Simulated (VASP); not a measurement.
## SrHfAs2: pressure against volume, fitted and tested on a withheld row

System: SrHfAs2, 1 Hf, 1 Sr and 2 As in the cell, space group R-3m. It takes the structure of a Materials Project entry for SrHfN2 (space group 166 there), with some of its atoms replaced by other elements, volume scaled by an estimate. From the study “SrHfAs2 with PBE + D3: from relaxation to properties”.

Method: PBE with D3; plane waves and PAW (Hf_pv, Sr_sv, As); invented cell (VASP 6.6.1). Settings shared by all rows: PAW datasets (Hf_pv, Sr_sv, As), PAW release PBE 64, 7×7×7 k-mesh, ENCUT 400 eV, ISMEAR 0, SIGMA 0.05 eV. The other levels ran on the cell relaxed with PBE + D3, and without spin-orbit coupling unless named. Spin-orbit coupling is left out, and with elements this heavy it would split and shift bands near the Fermi level. The k-sampling is coarse for a metal, so the Fermi level, pressures and the shape of the cell carry errors. All values are for a static lattice at zero temperature.

Each row is one run; the cell is scaled evenly and the fractional positions agree within 0.0002.

Results; the value marked ? is withheld:

```
volume (Å³/atom)  pressure (GPa)
          22.691           5.366
          23.174           3.401
          23.657           1.621
          24.139           0.013
          24.622          -1.440
          25.105               ?
          25.588          -3.941
```

Q: What pressure should the row at volume = 25.105 Å³/atom hold? Fit a suitable law to the other rows.

**Law.** The bulk modulus is B = −dP/d ln V, and it changes with volume, so the pressure is fitted as a parabola in u = ln(V/24.139). In symbols, P = c0 + c1 u + c2 u², with pressure in GPa.

**Fit.** Least squares on 6 rows gives c0 = 0.01279, c1 = -76.8366 and c2 = 155.541.

```
volume (Å³/atom)          u  computed      fit  computed − fit
          22.691   -0.06186     5.366   5.3611          0.0049
          23.174  -0.040798     3.401   3.4064         -0.0054
          23.657   -0.02017     1.621   1.6258         -0.0048
          24.139          0     0.013   0.0128          0.0002
          24.622   0.019812    -1.440  -1.4484          0.0084
          25.588   0.058295    -3.941  -3.9378         -0.0032
```

At V = 24.139, where u = 0, the slope gives B = −dP/d ln V = 76.8 GPa. The fit crosses zero pressure at u = 1.7e-4, V = 24.14 Å³/atom.

Shape and fractional positions are held, so this modulus can lie above that of a cell free to relax.

**Prediction.** At volume = 25.105 Å³/atom, u = 0.039238, so the law predicts -2.7627 GPa. The computed value is -2.753 GPa, 0.0097 above the prediction (0.3 % of it). The row lies between fitted rows, so this is an interpolation. The miss is 1.9 times the rms residual of the fit, 0.0051.

Wall times in the study that this comes from, which may hold more runs than are used here (VASP, SCF, PBE with dispersion, SrHfAs2, 4 atoms, k-mesh 7×7×7, cutoff 400 eV): 7 runs, 2.1 to 3.7 min each, on 2 MPI ranks of AMD EPYC 7R43 (Zen 3), shared host.

[Lines on the potential files, build, host, timing and source positions are cut from VASP's logs without a mark.]

[Logs are printed without paths, hosts, clocks, repeated set-up lines and the standing remarks that a program may print on its own settings, such as how far it seeks lower states.]

[Hosts, paths, dates, database ids (printed as entryN), source tags and the programs' standing remarks are cut or masked in the printed files.]

[A measured line is paired with the nearest computed mode of its activity, which favours agreement.]

[In band tables of VASP the shares of atoms and orbitals are scaled to a sum of 1 inside the atoms' spheres.]
